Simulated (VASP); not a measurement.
# ScHO2 (R-3m) in VASP: further runs

Runs on ScHO2. Level: PBEsol+D3(BJ). Tasks: single point, relaxation of the atoms.

All numbers are computed with VASP 6.6.1; they aren't measurements. Logs are shortened: lines on timing, memory, paths and dates and some standing lists are left out, and cuts for length are marked.

## (1) The cell of the first run

The structure is trigonal, space group R-3m (No. 166). The conventional cell has a = 3.193 Å, b = 3.193 Å, c = 13.472 Å, α = 90.00°, β = 90.00°, γ = 120.00°. Sc (site symmetry -3m) has 6 O at 2.11 Å and 6 H at 2.91 Å within 3.0 Å. Within 1.6 Å of H (site symmetry -3m) lie 2 O at 1.21 Å. Within 1.6 Å of O (site symmetry 3m) lie 1 H at 1.21 Å.

## (2) Single point, PBEsol+D3(BJ) (strain hydro of +0.005, then relaxed in part)

Input file INCAR:

```
SYSTEM = ScHO2
PREC = Accurate
ENCUT = 520
EDIFF = 1E-6
ISMEAR = 0
SIGMA = 0.01
LREAL = .FALSE.
LASPH = .TRUE.
NELM = 60
ALGO = Normal
ISIF = 2
LWAVE = .FALSE.
LCHARG = .FALSE.
GGA = PS
IVDW = 12
NBANDS = 20
```

Input file KPOINTS:

```
Automatic mesh
0
G
  6 6 6
  0 0 0
```

Input file POSCAR:

```
ScHO2
1.0
    1.5967003276      0.9218553640      4.4905923593
   -1.5967003276      0.9218553640      4.4905923593
    0.0000000000     -1.8437107280      4.4905923593
Sc H O
1 1 2
Direct
    1.0000000000      0.0000000000      0.0000000000
    0.5000000000      0.5000000000      0.5000000000
    0.5899797727      0.5899797727      0.5899797727
    0.4100202273      0.4100202273      0.4100202273
```

Potentials or basis: VASP PAW PBE potentials, release 64 (Sc_sv, H, O).

The run is started by

```
$ cat potpaw_PBE.64/Sc_sv/POTCAR potpaw_PBE.64/H/POTCAR potpaw_PBE.64/O/POTCAR > POTCAR
$ mpirun -np 1 vasp_std > vasp.out
```

OUTCAR:

```text
SYSTEM = ScHO2
   PREC = Accurate
   ENCUT = 520
   EDIFF = 1E-6
   ISMEAR = 0
   LREAL = .FALSE.
   LASPH = .TRUE.
   NELM = 60
   ISIF = 2
   GGA = PS
   IVDW = 12
 IVDW          = 12

 ion  position               nearest neighbor table
   1  0.000  0.000  0.000-   3 2.11   3 2.11   4 2.11   4 2.11   3 2.11   4 2.11
   2  0.500  0.500  0.500-   3 1.21   4 1.21
   3  0.590  0.590  0.590-   2 1.21   1 2.11   1 2.11   1 2.11
   4  0.410  0.410  0.410-   2 1.21   1 2.11   1 2.11   1 2.11

  LATTYP: Found a trigonal (rhomboedric) cell.
 ALAT       =     4.8543474315
 COS(alpha) =     0.7836209985

  Lattice vectors:

 A1 = (   1.5967003276,   0.9218553640,   4.4905923593)
 A2 = (  -1.5967003276,   0.9218553640,   4.4905923593)
 A3 = (   0.0000000000,  -1.8437107280,   4.4905923593)

Analysis of symmetry for initial positions (statically):
=====================================================================
 Subroutine PRICEL returns:
 Original cell was already a primitive cell.

 Routine SETGRP: Setting up the symmetry group for a
 trigonal (rhombohedral) supercell.

 Subroutine GETGRP returns: Found 12 space group operations
 (whereof 12 operations were pure point group operations)
 out of a pool of 12 trial point group operations.

The static configuration has the point symmetry D_3d.

Analysis of symmetry for dynamics (positions and initial velocities):
=====================================================================
 Subroutine PRICEL returns:
 Original cell was already a primitive cell.

 Routine SETGRP: Setting up the symmetry group for a
 trigonal (rhombohedral) supercell.

 Subroutine GETGRP returns: Found 12 space group operations
 (whereof 12 operations were pure point group operations)
 out of a pool of 12 trial point group operations.

The dynamic configuration has the point symmetry D_3d.

 Subroutine INISYM returns: Found 12 space group operations
 (whereof 12 operations are pure point group operations),
 and found     1 'primitive' translations

----------------------------------------------------------------------------------------

                                     Primitive cell

  volume of cell :      39.6589

  direct lattice vectors                    reciprocal lattice vectors
     1.596700328  0.921855364  4.490592359     0.313145799  0.180794811  0.074229257
    -1.596700328  0.921855364  4.490592359    -0.313145799  0.180794811  0.074229257
     0.000000000 -1.843710728  4.490592359     0.000000000 -0.361589623  0.074229257

  length of vectors
     4.854347431  4.854347431  4.854347432     0.369130110  0.369130110  0.369130110

  position of ions in fractional coordinates (direct lattice)
     0.000000000  0.000000000  0.000000000
     0.500000000  0.500000000  0.500000000
     0.589979773  0.589979773  0.589979773
     0.410020227  0.410020227  0.410020227

  ion indices of the primitive-cell ions
   primitive index   ion index
                 1           1
                 2           2
                 3           3
                 4           4

----------------------------------------------------------------------------------------

 KPOINTS: Automatic mesh

Automatic generation of k-mesh.
 Grid dimensions read from file:
 generate k-points for:    6    6    6

 Generating k-lattice:

  Cartesian coordinates                     Fractional coordinates (reciprocal lattice)
     0.052190967  0.030132469  0.012371543     0.166666667  0.000000000  0.000000000
    -0.052190967  0.030132469  0.012371543     0.000000000  0.166666667  0.000000000
     0.000000000 -0.060264937  0.012371543     0.000000000  0.000000000  0.166666667

  Length of vectors
     0.061521685  0.061521685  0.061521685

  Shift w.r.t. Gamma in fractional coordinates (k-lattice)
     0.000000000  0.000000000  0.000000000

 Subroutine IBZKPT returns following result:
 ===========================================

 Found     32 irreducible k-points:

 Following reciprocal coordinates:
            Coordinates               Weight
  0.000000  0.000000  0.000000      1.000000
  0.166667  0.000000 -0.000000      6.000000
  0.333333  0.000000 -0.000000      6.000000
  0.500000 -0.000000 -0.000000      3.000000
  0.166667  0.166667 -0.000000      6.000000
  0.333333  0.166667 -0.000000     12.000000
[... 16 lines left out ...]
  0.500000  0.500000  0.166667      6.000000
 -0.333333  0.500000  0.166667     12.000000
 [... further k-points ...]
   k-points           NKPTS =     32   k-points in BZ     NKDIM =     32   number of bands    NBANDS=     20
   number of dos      NEDOS =    301   number of ions     NIONS =      4
   total plane-waves  NPLWV =  46656
   dimension x,y,z NGX =    36 NGY =   36 NGZ =   36
   dimension x,y,z NGXF=    72 NGYF=   72 NGZF=   72
   ions per type =               1   1   2
   NGX,Y,Z   is equivalent  to a cutoff of  12.33, 12.33, 12.33 a.u.
   NGXF,Y,Z  is equivalent  to a cutoff of  24.66, 24.66, 24.66 a.u.
 SYSTEM =  ScHO2
   PREC   = accura    normal or accurate (medium, high low for compatibility)
   ISTART =      0    job   : 0-new  1-cont  2-samecut
   ICHARG =      2    charge: 1-file 2-atom 10-const
   ISPIN  =      1    spin polarized calculation?
   LNONCOLLINEAR =      F non collinear calculations
   LSORBIT =      F    spin-orbit coupling
   LASPH  =      T    aspherical Exc in radial PAW
   ENCUT  =  520.0 eV  38.22 Ry    6.18 a.u.   9.03  9.03  9.03*2*pi/ulx,y,z
   NELM   =     60;   NELMIN=  2; NELMDL= -5     # of ELM steps
   EDIFF  = 0.1E-05   stopping-criterion for ELM
   LREAL  =      F    real-space projection
   EDIFFG = 0.1E-04   stopping-criterion for IOM
   NSW    =      0    number of steps for IOM
   IBRION =     -1    ionic relax: 0-MD 1-quasi-New 2-CG
   NFREE  =      0    steps in history (QN), initial steepest desc. (CG)
   ISIF   =      2    stress and relaxation
   ISYM   =      2    0-nonsym 1-usesym 2-fastsym
   POTIM  = 0.5000    time-step for ionic-motion
   TEBEG  =    0.0;   TEEND  =   0.0 temperature during run
   PSTRESS=    0.0 pullay stress
   NELECT =      24.0000    total number of electrons
   NUPDOWN=      -1.0000    fix difference up-down
   EMIN   =  10.00;   EMAX   =-10.00  energy-range for DOS
   EFERMI =   0.00;   METHOD = LEGACY
   ISMEAR =     0;   SIGMA  =   0.01  broadening in eV -4-tet -1-fermi 0-gaus
   EFERMI_NEDOS =   21; number of points for ismear=-14 and -15
   IALGO  =     38    algorithm
   IMIX   =      4    mixing-type and parameters
     AMIX     =   0.40;   BMIX     =  1.00
     AMIX_MAG =   1.60;   BMIX_MAG =  1.00
  volume/ion in A,a.u.               =       9.91        66.91
  Fermi-wavevector in a.u.,A,eV,Ry     =   1.384729  2.616759 26.088835  1.917475
  Thomas-Fermi vector in A             =   2.509206
   LORBIT       =      0    0 simple, 1 ext, 2 COOP (PROOUT), +10 PAW based schemes
   GGA     = PS    functional components
   LHFCALC =     F    Hartree Fock is set to
   AEXX    =    0.0000 exact exchange contribution
   IVDW    =    12    specifies the selected vdW correction
   LEPSILON=     F    determine dielectric tensor
   LRPA    =     F    only Hartree local field effects (RPA)
 non-spin polarized calculation
 Gauss-broadening in eV      SIGMA  =   0.01
  energy-cutoff  :      520.00
  volume of cell :       39.66
 maximum number of plane-waves:      1079
   NGX = 19   NGY = 19   NGZ = 19

 number of electron      24.0000003 magnetization

 Free energy of the ion-electron system (eV)
  ---------------------------------------------------
  ext. energy  EPLUGINS =         0.00000000
  ---------------------------------------------------
  free energy    TOTEN  =       -30.87462779 eV

  energy without entropy =      -30.87462779  energy(sigma->0) =      -30.87462779

 E-fermi :   1.5481     XC(G=0): -10.5535

 val. band max:        1.4409361951   @ k =  -0.1667   0.1667   0.0000
 cond. band min:       5.5050788584   @ k =   0.5000   0.5000  -0.0000
 fundamental gap:      4.0641426633
 Fermi energy:         1.5480962563

 k-point     1 :       0.0000    0.0000    0.0000
  band No.  band energies     occupation
      1     -45.4901      2.00000
      2     -24.3909      2.00000
      3     -24.0031      2.00000
      4     -24.0031      2.00000
      5     -16.1760      2.00000
      6     -13.8095      2.00000
[... 12 lines left out ...]
     19      12.4069      0.00000
     20      16.5997      0.00000

 k-point     2 :       0.1667    0.0000   -0.0000
  band No.  band energies     occupation
      1     -45.4727      2.00000
      2     -24.3491      2.00000
      3     -24.1817      2.00000
      4     -24.0321      2.00000
      5     -15.9141      2.00000
      6     -13.9724      2.00000
[... 12 lines left out ...]
     19      13.6319      0.00000
     20      16.5931      0.00000

 k-point     3 :       0.3333    0.0000   -0.0000
  band No.  band energies     occupation
      1     -45.4378      2.00000
      2     -24.5241      2.00000
      3     -24.2524      2.00000
      4     -24.0895      2.00000
      5     -15.3899      2.00000
      6     -14.3061      2.00000
[... 12 lines left out ...]
     19      14.1857      0.00000
     20      15.5727      0.00000

 k-point     4 :       0.5000   -0.0000   -0.0000
  band No.  band energies     occupation
      1     -45.4202      2.00000
      2     -24.6803      2.00000
      3     -24.2071      2.00000
      4     -24.1178      2.00000
      5     -15.1060      2.00000
      6     -14.4957      2.00000
[... 429 lines left out ...]
 k-point    23 :       0.5000    0.5000    0.1667
  band No.  band energies     occupation
      1     -45.4377      2.00000
      2     -24.5142      2.00000
      3     -24.2599      2.00000
      4     -24.0899      2.00000
      5     -15.5908      2.00000
      6     -14.0937      2.00000
[... 12 lines left out ...]
     19      13.4430      0.00000
     20      14.6591      0.00000

 k-point    24 :      -0.3333    0.5000    0.1667
  band No.  band energies     occupation
      1     -45.4202      2.00000
      2     -24.5790      2.00000
      3     -24.2345      2.00000
      4     -24.1970      2.00000
      5     -15.5263      2.00000
      6     -14.0027      2.00000
[... 12 lines left out ...]
     19      13.8651      0.00000
     20      14.8676      0.00000

 [... further k-points ...]

------------------------ aborting loop because EDIFF is reached ----------------------------------------

 Edisp (eV)   -0.57201

 E8    (eV) :    -0.3504

  FORCE on cell =-STRESS in cart. coord.  units (eV):
  Direction    XX          YY          ZZ          XY          YZ          ZX
  --------------------------------------------------------------------------------------
  -------------------------------------------------------------------------------------
  Total      -0.35217    -0.35217    -0.53594     0.00000     0.00000    -0.00000
  in kB     -14.22728   -14.22728   -21.65151     0.00000     0.00000    -0.00000
  external pressure =      -16.70 kB  Pullay stress =        0.00 kB

 VOLUME and BASIS-vectors are now :
 -----------------------------------------------------------------------------
  energy-cutoff  :      520.00
  volume of cell :       39.66
      direct lattice vectors                 reciprocal lattice vectors
     1.596700328  0.921855364  4.490592359     0.313145799  0.180794811  0.074229257
    -1.596700328  0.921855364  4.490592359    -0.313145799  0.180794811  0.074229257
     0.000000000 -1.843710728  4.490592359     0.000000000 -0.361589623  0.074229257

 POSITION                                       TOTAL-FORCE (eV/Angst)
 -----------------------------------------------------------------------------------
      0.00000      0.00000      0.00000        -0.000000      0.000000      0.000000
      0.00000      0.00000      6.73589         0.000000      0.000000      0.000000
      0.00000      0.00000      7.94808        -0.000000      0.000000     -0.055680
      0.00000      0.00000      5.52370        -0.000000     -0.000000      0.055680
 -----------------------------------------------------------------------------------
    total drift:                                0.000000     -0.000000     -0.000000

  FREE ENERGIE OF THE ION-ELECTRON SYSTEM (eV)
  ---------------------------------------------------
  free  energy   TOTEN  =       -31.4466359498 eV

  energy  without entropy=      -31.4466359498  energy(sigma->0) =      -31.44663595
```

Run time: 28 s. Hardware: 1 thread of AMD EPYC 9R45 (Zen 5), shared host; peak memory 0.19 GiB.

Results:

- Free energy: -31.4466 eV
- Pressure: -1.7 GPa
- Largest force: 0.056 eV/Å
- Band gap on the k mesh: 4.06 eV (least direct gap 4.46 eV)
- Dispersion energy per atom: -0.143 eV

Forces on the atoms (eV/Å):
```
Sc   0.000  0.000  0.000
H    0.000  0.000  0.000
O    0.000  0.000 -0.056
O    0.000  0.000  0.056
```

Stress tensor (GPa, compression positive):
```
-1.42  0.00  0.00
 0.00 -1.42  0.00
 0.00  0.00 -2.17
```

Caveat: the cell differs from its parent crystal (strain hydro of +0.005, then relaxed in part); the PAW data sets were made with another functional, which shifts forces and pressure a little.

## (3) Relaxation of the atoms, PBEsol+D3(BJ) (strain hydro of +0.005)

Input file INCAR:

```
SYSTEM = ScHO2
  PREC = Accurate
  ENCUT = 520
  EDIFF = 1E-6
  ISMEAR = 0
  SIGMA = 0.01
  LREAL = .False.
  LASPH = .True.
  NELM = 60
  ALGO = Normal
  ISIF = 2
  LWAVE = .False.
  LCHARG = .False.
  GGA = PS
  IVDW = 12
  IBRION = 2
  NSW = 50
  EDIFFG = -0.002
```

Input file KPOINTS:

```
Automatic mesh
0
Gamma
  6 6 6
  0 0 0
```

POSCAR: that of step 2 with these lines changed.

```diff
@@ -10,3 +10,3 @@
     0.5000000000      0.5000000000      0.5000000000
-    0.5899797727      0.5899797727      0.5899797727
-    0.4100202273      0.4100202273      0.4100202273
+    0.5899080795      0.5899080795      0.5899080795
+    0.4100919205      0.4100919205      0.4100919205
```

Potentials or basis: VASP PAW PBE potentials, release 64 (Sc_sv, H, O).

The run is started by

```
$ cat potpaw_PBE.64/Sc_sv/POTCAR potpaw_PBE.64/H/POTCAR potpaw_PBE.64/O/POTCAR > POTCAR
$ mpirun -np 1 vasp_std > vasp.out
```

OUTCAR:

```text
SYSTEM = ScHO2
   PREC = Accurate
   ENCUT = 520
   EDIFF = 1E-6
   ISMEAR = 0
   LREAL = .False.
   LASPH = .True.
   NELM = 60
   ISIF = 2
   GGA = PS
   IVDW = 12
   IBRION = 2
   NSW = 50
   EDIFFG = -0.002
 IVDW          = 12

 ion  position               nearest neighbor table
   1  0.000  0.000  0.000-   3 2.11   3 2.11   4 2.11   4 2.11   3 2.11   4 2.11
   2  0.500  0.500  0.500-   3 1.21   4 1.21
   3  0.590  0.590  0.590-   2 1.21   1 2.11   1 2.11   1 2.11
   4  0.410  0.410  0.410-   2 1.21   1 2.11   1 2.11   1 2.11

  LATTYP: Found a trigonal (rhomboedric) cell.
 ALAT       =     4.8543474315
 COS(alpha) =     0.7836209985

  Lattice vectors:

 A1 = (   1.5967003276,   0.9218553640,   4.4905923593)
[... 183 lines left out ...]

------------------------ aborting loop because EDIFF is reached ----------------------------------------

 Edisp (eV)   -0.57201

 E8    (eV) :    -0.3504
[... 75 lines left out ...]
--------------------------------------- Ionic step        3  -------------------------------------------

 number of electron      24.0000002 magnetization

 Free energy of the ion-electron system (eV)
  ---------------------------------------------------
  ext. energy  EPLUGINS =         0.00000000
  ---------------------------------------------------
  free energy    TOTEN  =       -30.87471292 eV

  energy without entropy =      -30.87471292  energy(sigma->0) =      -30.87471292

 E-fermi :   1.5262     XC(G=0): -10.5536

 val. band max:        1.4419099645   @ k =  -0.1667   0.1667   0.0000
 cond. band min:       5.4974292899   @ k =   0.5000   0.5000  -0.0000
 fundamental gap:      4.0555193254
 Fermi energy:         1.5262383511

 k-point     1 :       0.0000    0.0000    0.0000
  band No.  band energies     occupation
      1     -45.4948      2.00000
      2     -24.3946      2.00000
      3     -24.0078      2.00000
      4     -24.0078      2.00000
      5     -16.1803      2.00000
      6     -13.8095      2.00000
[... 433 lines left out ...]
      3     -24.2385      2.00000
      4     -24.2012      2.00000
      5     -15.5329      2.00000
      6     -14.0014      2.00000
[... 8 lines left out ...]
     15       7.5097      0.00000
     16       8.9473      0.00000

 [... further k-points ...]

------------------------ aborting loop because EDIFF is reached ----------------------------------------

 Edisp (eV)   -0.57201

 E8    (eV) :    -0.3504
[... 27 lines left out ...]
  FREE ENERGIE OF THE ION-ELECTRON SYSTEM (eV)
  ---------------------------------------------------
  free  energy   TOTEN  =       -31.4467272847 eV

  energy  without entropy=      -31.4467272847  energy(sigma->0) =      -31.44672728

 reached required accuracy - stopping structural energy minimisation
```

OSZICAR:

```text
N       E                     dE             d eps       ncg     rms          rms(c)
DAV:   1     0.247287683188E+03    0.24729E+03   -0.12339E+04  1048   0.161E+03
DAV:   2    -0.440088667218E+01   -0.25169E+03   -0.24720E+03  1144   0.455E+02
DAV:   3    -0.355263803186E+02   -0.31125E+02   -0.29019E+02  1424   0.142E+02
[... 18 lines left out ...]
DAV:   5    -0.308747030575E+02   -0.56690E-07   -0.83414E-07   544   0.800E-03
   2 F= -.31446719E+02 E0= -.31446719E+02  d E =-.667064E-05
       N       E                     dE             d eps       ncg     rms          rms(c)
DAV:   1    -0.308747092110E+02   -0.62102E-05   -0.25398E-03  1024   0.385E-01    0.802E-03
DAV:   2    -0.308747133248E+02   -0.41138E-05   -0.57194E-05  1448   0.815E-02    0.823E-03
DAV:   3    -0.308747129154E+02    0.40933E-06   -0.10456E-06   712   0.972E-03
   3 F= -.31446727E+02 E0= -.31446727E+02  d E =-.146916E-04
```

CONTCAR:

```text
ScHO2
   1.00000000000000
     1.5967003276000000    0.9218553640000000    4.4905923592999999
    -1.5967003276000000    0.9218553640000000    4.4905923592999999
     0.0000000000000000   -1.8437107280000000    4.4905923592999999
  Sc              H               O
     1     1     2
Direct
     0.0000000000000000    0.0000000000000000    0.0000000000000000
     0.5000000000000000    0.5000000000000000    0.5000000000000000
     0.5898602686732282    0.5898602686732282    0.5898602686732282
     0.4101397313267717    0.4101397313267717    0.4101397313267717

  0.00000000E+00  0.00000000E+00  0.00000000E+00
  0.00000000E+00  0.00000000E+00  0.00000000E+00
  0.00000000E+00  0.00000000E+00  0.00000000E+00
  0.00000000E+00  0.00000000E+00  0.00000000E+00
```

Run time: 42 s. Hardware: 1 thread of AMD EPYC 9R45 (Zen 5), shared host; peak memory 0.19 GiB.

What came out:

```yaml
Free_energy: -31.4467 eV
Energy_gained_by_relaxing: 0.0 meV/atom
Ionic_steps: 3
Pressure_after_relaxing: -1.7 GPa
Band_gap_on_the_k_mesh: 4.06 eV (least direct gap 4.45 eV)
Dispersion_energy_per_atom: -0.143 eV
```

Stress tensor (GPa, compression positive):
```
-1.56  0.00  0.00
 0.00 -1.56  0.00
 0.00  0.00 -2.01
```

Final structure:
```
CELL_PARAMETERS angstrom
1.59670 0.92186 4.49059
-1.59670 0.92186 4.49059
0.00000 -1.84371 4.49059
ATOMIC_POSITIONS crystal
Sc 0.00000 0.00000 0.00000
H 0.50000 0.50000 0.50000
O 0.58986 0.58986 0.58986
O 0.41014 0.41014 0.41014
```

Levels at points of the mesh, in eV from the valence-band top:
```csv
k point,band 9,band 10,band 11,band 12,band 13,band 14,band 15,band 16
"(0.00, 0.00, 0.00)",-2.32,-0.53,-0.53,-0.12,4.77,4.94,4.94,6.24
"(0.50, 0.00, 0.00)",-2.13,-1.29,-1.27,-0.77,4.43,5.74,6.15,7.96
"(0.50, 0.50, 0.00)",-2.50,-1.71,-1.26,-0.70,4.06,5.85,6.17,7.48
"(0.50, 0.50, 0.50)",-2.59,-2.59,-0.07,-0.07,4.97,4.97,5.83,7.25
```

Caveat: the cell differs from its parent crystal (strain hydro of +0.005); the PAW data sets were made with another functional, which shifts forces and pressure a little. A k mesh can miss the band edges.
